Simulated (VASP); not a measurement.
# Ag3Au (Pm-3m) in VASP: further runs

One crystal, Ag3Au, is run at these levels: LDA, BLYP, PBEsol; tasks: single point.

Program: VASP 6.6.1. These are calculated values, not measurements. Logs are shortened: lines on timing, memory, paths and dates and some standing lists are left out, and cuts for length are marked.

### 1 The crystal as given

It takes space group Pm-3m (No. 221, cubic). Conventional cell: a = 4.111 Å, b = 4.111 Å, c = 4.111 Å, α = 90.00°, β = 90.00°, γ = 90.00°. Around Ag (site symmetry 4/mmm) lie 8 Ag at 2.91 Å and 4 Au at 2.91 Å. Around Au (site symmetry m-3m) lie 12 Ag at 2.91 Å.

The cell comes from a database or a generator and needn't be the stable form of this composition.

### 2 Single point, LDA

INCAR reads:

```
SYSTEM = Ag3Au
PREC = Accurate
ENCUT = 520
EDIFF = 1E-6
ISMEAR = -1
SIGMA = 0.2
LREAL = .FALSE.
LASPH = .TRUE.
NELM = 100
ALGO = Normal
ISIF = 2
LWAVE = .FALSE.
LCHARG = .FALSE.
NBANDS = 30
```

KPOINTS reads:

```
Automatic mesh
0
Gamma
  3 3 3
  0.5 0.5 0.5
```

POSCAR reads:

```
Ag3Au
1.0
    4.1110900000      0.0000000000      0.0000000000
    0.0000000000      4.1110900000      0.0000000000
    0.0000000000      0.0000000000      4.1110900000
Ag Au
3 1
Direct
    0.5000000000      0.0000000000      0.5000000000
    0.0000000000      0.5000000000      0.5000000000
    0.5000000000      0.5000000000      0.0000000000
    0.0000000000      0.0000000000      0.0000000000
```

Potentials or basis: VASP PAW LDA potentials, release 64 (Ag, Au).

The run is started by

```
$ cat potpaw_LDA.64/Ag/POTCAR potpaw_LDA.64/Au/POTCAR > POTCAR
$ mpirun -np 1 vasp_std > vasp.out
```

OUTCAR:

```text
SYSTEM = Ag3Au
   PREC = Accurate
   ENCUT = 520
   EDIFF = 1E-6
   ISMEAR = -1
   LREAL = .FALSE.
   LASPH = .TRUE.
   NELM = 100
   ISIF = 2

 ion  position               nearest neighbor table
   1  0.500  0.000  0.500-   2 2.91   3 2.91   4 2.91   3 2.91   4 2.91   2 2.91   3 2.91   3 2.91
                             2 2.91   4 2.91   4 2.91   2 2.91
   2  0.000  0.500  0.500-   1 2.91   3 2.91   4 2.91   3 2.91   4 2.91   1 2.91   4 2.91   4 2.91
                             1 2.91   3 2.91   3 2.91   1 2.91
   3  0.500  0.500  0.000-   1 2.91   2 2.91   4 2.91   1 2.91   2 2.91   1 2.91   4 2.91   1 2.91
                             2 2.91   4 2.91   2 2.91   4 2.91
   4  0.000  0.000  0.000-   1 2.91   2 2.91   3 2.91   1 2.91   2 2.91   2 2.91   3 2.91   2 2.91
                             1 2.91   3 2.91   1 2.91   3 2.91

  LATTYP: Found a simple cubic cell.
 ALAT       =     4.1110900000

  Lattice vectors:

 A1 = (   4.1110900000,   0.0000000000,   0.0000000000)
 A2 = (   0.0000000000,   4.1110900000,   0.0000000000)
 A3 = (   0.0000000000,   0.0000000000,   4.1110900000)

Analysis of symmetry for initial positions (statically):
=====================================================================
 Subroutine PRICEL returns:
 Original cell was already a primitive cell.

 Routine SETGRP: Setting up the symmetry group for a
 simple cubic supercell.

 Subroutine GETGRP returns: Found 48 space group operations
 (whereof 48 operations were pure point group operations)
 out of a pool of 48 trial point group operations.

The static configuration has the point symmetry O_h .

Analysis of symmetry for dynamics (positions and initial velocities):
=====================================================================
 Subroutine PRICEL returns:
 Original cell was already a primitive cell.

 Routine SETGRP: Setting up the symmetry group for a
 simple cubic supercell.

 Subroutine GETGRP returns: Found 48 space group operations
 (whereof 48 operations were pure point group operations)
 out of a pool of 48 trial point group operations.

The dynamic configuration has the point symmetry O_h .

 Subroutine INISYM returns: Found 48 space group operations
 (whereof 48 operations are pure point group operations),
 and found     1 'primitive' translations

----------------------------------------------------------------------------------------

                                     Primitive cell

  volume of cell :      69.4818

  direct lattice vectors                    reciprocal lattice vectors
     4.111090000  0.000000000  0.000000000     0.243244492  0.000000000  0.000000000
     0.000000000  4.111090000  0.000000000     0.000000000  0.243244492  0.000000000
     0.000000000  0.000000000  4.111090000     0.000000000  0.000000000  0.243244492

  length of vectors
     4.111090000  4.111090000  4.111090000     0.243244492  0.243244492  0.243244492

  position of ions in fractional coordinates (direct lattice)
     0.500000000  0.000000000  0.500000000
     0.000000000  0.500000000  0.500000000
     0.500000000  0.500000000  0.000000000
     0.000000000  0.000000000  0.000000000

  ion indices of the primitive-cell ions
   primitive index   ion index
                 1           1
                 2           2
                 3           3
                 4           4

----------------------------------------------------------------------------------------

 KPOINTS: Automatic mesh

Automatic generation of k-mesh.
 Grid dimensions read from file:
 generate k-points for:    3    3    3

 Generating k-lattice:

  Cartesian coordinates                     Fractional coordinates (reciprocal lattice)
     0.081081497  0.000000000  0.000000000     0.333333333  0.000000000  0.000000000
     0.000000000  0.081081497  0.000000000     0.000000000  0.333333333  0.000000000
     0.000000000  0.000000000  0.081081497     0.000000000  0.000000000  0.333333333

  Length of vectors
     0.081081497  0.081081497  0.081081497

  Shift w.r.t. Gamma in fractional coordinates (k-lattice)
     0.500000000  0.500000000  0.500000000

 Subroutine IBZKPT returns following result:
 ===========================================

 Found      4 irreducible k-points:

 Following reciprocal coordinates:
            Coordinates               Weight
  0.166667  0.166667  0.166667      8.000000
  0.500000  0.166667  0.166667     12.000000
  0.500000  0.500000  0.166667      6.000000
  0.500000  0.500000  0.500000      1.000000
   k-points           NKPTS =      4   k-points in BZ     NKDIM =      4   number of bands    NBANDS=     30
   number of dos      NEDOS =    301   number of ions     NIONS =      4
   total plane-waves  NPLWV =  32768
   dimension x,y,z NGX =    32 NGY =   32 NGZ =   32
   dimension x,y,z NGXF=    64 NGYF=   64 NGZF=   64
   ions per type =               3   1
   NGX,Y,Z   is equivalent  to a cutoff of  12.94, 12.94, 12.94 a.u.
   NGXF,Y,Z  is equivalent  to a cutoff of  25.88, 25.88, 25.88 a.u.
 SYSTEM =  Ag3Au
   PREC   = accura    normal or accurate (medium, high low for compatibility)
   ISTART =      0    job   : 0-new  1-cont  2-samecut
   ICHARG =      2    charge: 1-file 2-atom 10-const
   ISPIN  =      1    spin polarized calculation?
   LNONCOLLINEAR =      F non collinear calculations
   LSORBIT =      F    spin-orbit coupling
   LASPH  =      T    aspherical Exc in radial PAW
   ENCUT  =  520.0 eV  38.22 Ry    6.18 a.u.   7.64  7.64  7.64*2*pi/ulx,y,z
   NELM   =    100;   NELMIN=  2; NELMDL= -5     # of ELM steps
   EDIFF  = 0.1E-05   stopping-criterion for ELM
   LREAL  =      F    real-space projection
   EDIFFG = 0.1E-04   stopping-criterion for IOM
   NSW    =      0    number of steps for IOM
   IBRION =     -1    ionic relax: 0-MD 1-quasi-New 2-CG
   NFREE  =      0    steps in history (QN), initial steepest desc. (CG)
   ISIF   =      2    stress and relaxation
   ISYM   =      2    0-nonsym 1-usesym 2-fastsym
   POTIM  = 0.5000    time-step for ionic-motion
   TEBEG  =    0.0;   TEEND  =   0.0 temperature during run
   PSTRESS=    0.0 pullay stress
   NELECT =      44.0000    total number of electrons
   NUPDOWN=      -1.0000    fix difference up-down
   EMIN   =  10.00;   EMAX   =-10.00  energy-range for DOS
   EFERMI =   0.00;   METHOD = LEGACY
   ISMEAR =    -1;   SIGMA  =   0.20  broadening in eV -4-tet -1-fermi 0-gaus
   EFERMI_NEDOS =   21; number of points for ismear=-14 and -15
   IALGO  =     38    algorithm
   IMIX   =      4    mixing-type and parameters
     AMIX     =   0.40;   BMIX     =  1.00
     AMIX_MAG =   1.60;   BMIX_MAG =  1.00
  volume/ion in A,a.u.               =      17.37       117.22
  Fermi-wavevector in a.u.,A,eV,Ry     =   1.405838  2.656649 26.890305  1.976382
  Thomas-Fermi vector in A             =   2.528259
   LORBIT       =      0    0 simple, 1 ext, 2 COOP (PROOUT), +10 PAW based schemes
   GGA     = CA    functional components
   LHFCALC =     F    Hartree Fock is set to
   AEXX    =    0.0000 exact exchange contribution
   IVDW    =     0    specifies the selected vdW correction
   LEPSILON=     F    determine dielectric tensor
   LRPA    =     F    only Hartree local field effects (RPA)
 non-spin polarized calculation
  energy-cutoff  :      520.00
  volume of cell :       69.48
 maximum number of plane-waves:      1890
 NGX is ok and might be reduce to    32
   NGX = 15   NGY = 15   NGZ = 15

 number of electron      43.9999990 magnetization

 Free energy of the ion-electron system (eV)
  ---------------------------------------------------
  ext. energy  EPLUGINS =         0.00000000
  ---------------------------------------------------
  free energy    TOTEN  =       -15.88587981 eV

  energy without entropy =      -15.72464102  energy(sigma->0) =      -15.80526042

 E-fermi :   7.9677     XC(G=0): -12.5784

 val. band max:        7.6755641000   @ k =   0.5000   0.5000   0.5000
 cond. band min:       8.0888727209   @ k =   0.5000   0.5000   0.1667
 fundamental gap:      0.4133086209
 Fermi energy:         7.9677032537

 k-point     1 :       0.1667    0.1667    0.1667
  band No.  band energies     occupation
      1       0.6911      2.00000
      2       2.0590      2.00000
      3       2.0590      2.00000
      4       2.0607      2.00000
      5       2.3312      2.00000
      6       2.3312      2.00000
[... 22 lines left out ...]
     29      17.5053      0.00000
     30      17.5053      0.00000

 k-point     2 :       0.5000    0.1667    0.1667
  band No.  band energies     occupation
      1       1.8575      2.00000
      2       2.2933      2.00000
      3       2.7584      2.00000
      4       2.7615      2.00000
      5       2.7693      2.00000
      6       2.7906      2.00000
[... 22 lines left out ...]
     29      18.4531      0.00000
     30      18.5687      0.00000

 k-point     3 :       0.5000    0.5000    0.1667
  band No.  band energies     occupation
      1       2.0071      2.00000
      2       2.3137      2.00000
      3       2.3386      2.00000
      4       2.3386      2.00000
      5       3.2688      2.00000
      6       3.2805      2.00000
[... 22 lines left out ...]
     29      20.3223      0.00000
     30      20.3231      0.00000

 k-point     4 :       0.5000    0.5000    0.5000
  band No.  band energies     occupation
      1       1.4373      2.00000
      2       1.7456      2.00000
      3       1.7456      2.00000
      4       1.7456      2.00000
      5       3.4316      2.00000
      6       3.4316      2.00000
[... 22 lines left out ...]
     29      23.0415      0.00000
     30      23.0419      0.00000

------------------------ aborting loop because EDIFF is reached ----------------------------------------

  FORCE on cell =-STRESS in cart. coord.  units (eV):
  Direction    XX          YY          ZZ          XY          YZ          ZX
  --------------------------------------------------------------------------------------
  -------------------------------------------------------------------------------------
  Total       -4.0033563     -4.0033563     -4.0033563     -0.0000000     -0.0000000      0.0000000
  in kB      -92.3132150    -92.3132150    -92.3132150     -0.0000000     -0.0000000      0.0000000
  external PRESSURE =     -92.3132150 kB  Pullay stress =       0.0000000 kB

 VOLUME and BASIS-vectors are now :
 -----------------------------------------------------------------------------
  energy-cutoff  :      520.00
  volume of cell :       69.48
      direct lattice vectors                 reciprocal lattice vectors
     4.111090000  0.000000000  0.000000000     0.243244492  0.000000000  0.000000000
     0.000000000  4.111090000  0.000000000     0.000000000  0.243244492  0.000000000
     0.000000000  0.000000000  4.111090000     0.000000000  0.000000000  0.243244492

 POSITION                                       TOTAL-FORCE (eV/Angst)
 -----------------------------------------------------------------------------------
      2.05554      0.00000      2.05554         0.000000      0.000000      0.000000
      0.00000      2.05554      2.05554         0.000000      0.000000      0.000000
      2.05554      2.05554      0.00000         0.000000      0.000000      0.000000
      0.00000      0.00000      0.00000         0.000000      0.000000      0.000000
 -----------------------------------------------------------------------------------
    total drift:                                0.000000     -0.000000     -0.000000

  FREE ENERGIE OF THE ION-ELECTRON SYSTEM (eV)
  ---------------------------------------------------
  free  energy   TOTEN  =       -15.8858798140 eV

  energy  without entropy=      -15.7246410213  energy(sigma->0) =      -15.80526042
```

Wall time 3.2 s (1 thread of Intel Xeon 6975P-C (Granite Rapids), shared host); peak memory 0.15 GiB.

Results:

```
Free energy            : -15.8859 eV
Pressure               : -9.2 GPa
Band gap on the k mesh : none (metal or under the smearing width)
```

Caveat: the k mesh is coarse (spacing up to 0.51 Å⁻¹), so the values aren't converged. Spin-orbit coupling is left out, which matters for the levels of Au.

### 3 Single point, BLYP

INCAR, as its differences from that of step 2:

```diff
@@ -8,3 +8,3 @@
 LASPH = .TRUE.
-NELM = 100
+NELM = 60
 ALGO = Normal
@@ -13,2 +13,7 @@
 LCHARG = .FALSE.
+GGA = B5
+ALDAX = 1.0
+AGGAX = 1.0
+AGGAC = 1.0
+ALDAC = 0.0
 NBANDS = 30
```

KPOINTS is that of step 2.

POSCAR is that of step 2.

Potentials or basis: VASP PAW PBE potentials, release 64 (Ag, Au).

The run is started by

```
$ cat potpaw_PBE.64/Ag/POTCAR potpaw_PBE.64/Au/POTCAR > POTCAR
$ mpirun -np 1 vasp_std > vasp.out
```

OUTCAR:

```text
SYSTEM = Ag3Au
   PREC = Accurate
   ENCUT = 520
   EDIFF = 1E-6
   ISMEAR = -1
   LREAL = .FALSE.
   LASPH = .TRUE.
   NELM = 60
   ISIF = 2
   GGA = B5

 ion  position               nearest neighbor table
   1  0.500  0.000  0.500-   2 2.91   3 2.91   4 2.91   3 2.91   4 2.91   2 2.91   3 2.91   3 2.91
                             2 2.91   4 2.91   4 2.91   2 2.91
   2  0.000  0.500  0.500-   1 2.91   3 2.91   4 2.91   3 2.91   4 2.91   1 2.91   4 2.91   4 2.91
                             1 2.91   3 2.91   3 2.91   1 2.91
[... 314 lines left out ...]
  Direction    XX          YY          ZZ          XY          YZ          ZX
  --------------------------------------------------------------------------------------
  -------------------------------------------------------------------------------------
  Total        4.7813520      4.7813520      4.7813520      0.0000000     -0.0000000      0.0000000
  in kB      110.2529830    110.2529830    110.2529830      0.0000000     -0.0000000      0.0000000
  external PRESSURE =     110.2529830 kB  Pullay stress =       0.0000000 kB

 VOLUME and BASIS-vectors are now :
 -----------------------------------------------------------------------------
  energy-cutoff  :      520.00
  volume of cell :       69.48
      direct lattice vectors                 reciprocal lattice vectors
     4.111090000  0.000000000  0.000000000     0.243244492  0.000000000  0.000000000
     0.000000000  4.111090000  0.000000000     0.000000000  0.243244492  0.000000000
     0.000000000  0.000000000  4.111090000     0.000000000  0.000000000  0.243244492

 POSITION                                       TOTAL-FORCE (eV/Angst)
 -----------------------------------------------------------------------------------
      2.05554      0.00000      2.05554         0.000000      0.000000      0.000000
      0.00000      2.05554      2.05554         0.000000      0.000000      0.000000
      2.05554      2.05554      0.00000         0.000000      0.000000      0.000000
      0.00000      0.00000      0.00000         0.000000      0.000000      0.000000
 -----------------------------------------------------------------------------------
    total drift:                                0.000000     -0.000000     -0.000000

  FREE ENERGIE OF THE ION-ELECTRON SYSTEM (eV)
  ---------------------------------------------------
  free  energy   TOTEN  =        -8.7395109527 eV

  energy  without entropy=       -8.5800849120  energy(sigma->0) =       -8.65979793
```

stdout:

```text
POSCAR found type information on POSCAR AgAu
 POSCAR found :  2 types and       4 ions
 scaLAPACK will be used
 -----------------------------------------------------------------------------
|                                                                             |
|                                                                             |
|     You enforced a specific xc type in the INCAR file but a different       |
|     I HOPE YOU KNOW WHAT YOU ARE DOING!                                     |
|                                                                             |
 -----------------------------------------------------------------------------

 LDA part: xc-table for (Slater(with rela. corr.)+VWN5), standard interpolation
 POSCAR, INCAR and KPOINTS ok, starting setup
 FFT: planning ... GRIDC
 FFT: planning ... GRID_SOFT
 FFT: planning ... GRID
 WAVECAR not read
 entering main loop
```

It took 18 s on 1 thread of Intel Xeon 6975P-C (Granite Rapids), shared host; peak memory 0.17 GiB.

Results:

```
Free energy            : -8.7395 eV
Pressure               : 11.0 GPa
Band gap on the k mesh : none (metal or under the smearing width)
```

Levels at points of the mesh, in eV from the Fermi level:
```tsv
k point	band 19	band 20	band 21	band 22	band 23	band 24	band 25	band 26
(0.50, 0.50, 0.50)	-2.51	-2.51	-0.21	-0.21	-0.21	-0.17	1.93	3.96
```

Caveat: the k mesh is coarse (spacing up to 0.51 Å⁻¹), so the values aren't converged; the PAW data sets were made with another functional, which shifts forces and pressure a little. Spin-orbit coupling is left out, which matters for the levels of Au.

(Part 1 of 2 ends here.)
